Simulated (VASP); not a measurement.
A run of VASP 6.6.1:

File INCAR:

```
ALGO = Fast
EDIFF = 1E-7
ENCUT = 500
GGA = PE
ISIF = 2
ISMEAR = 0
LASPH = True
LCHARG = False
LREAL = False
LWAVE = False
NBANDS = 18
NELM = 60
PREC = Accurate
SIGMA = 0.02
```

File KPOINTS:

```
k-points
0
Gamma
  4 4 4
```

POSCAR

```
BiO
1.0
    1.9998985427      1.1546419620      3.1223286876
   -1.9998985427      1.1546419620      3.1223286876
    0.0000000000     -2.3092839240      3.1223286876
Bi O
1 1
Direct
    0.0072720000      0.0072720000      0.0072720000
    0.2677280000      0.2677280000      0.2677280000
```

Potentials or basis: VASP PAW PBE potentials, release 64 (Bi_d_GW, O_GW).

Run with:

```console
$ cat potpaw_PBE.64/Bi_d_GW/POTCAR potpaw_PBE.64/O_GW/POTCAR > POTCAR
$ mpirun -np 1 vasp_std > vasp.out
```

Hardware: 1 thread of AMD EPYC 9R45 (Zen 5) (shared host).

Question: How long does it take, and how much memory?

Answer: It took 10 s on 1 thread of AMD EPYC 9R45 (Zen 5), with other jobs on the host, peak memory 0.13 GiB. Counts: scf iterations 17, k points 13.
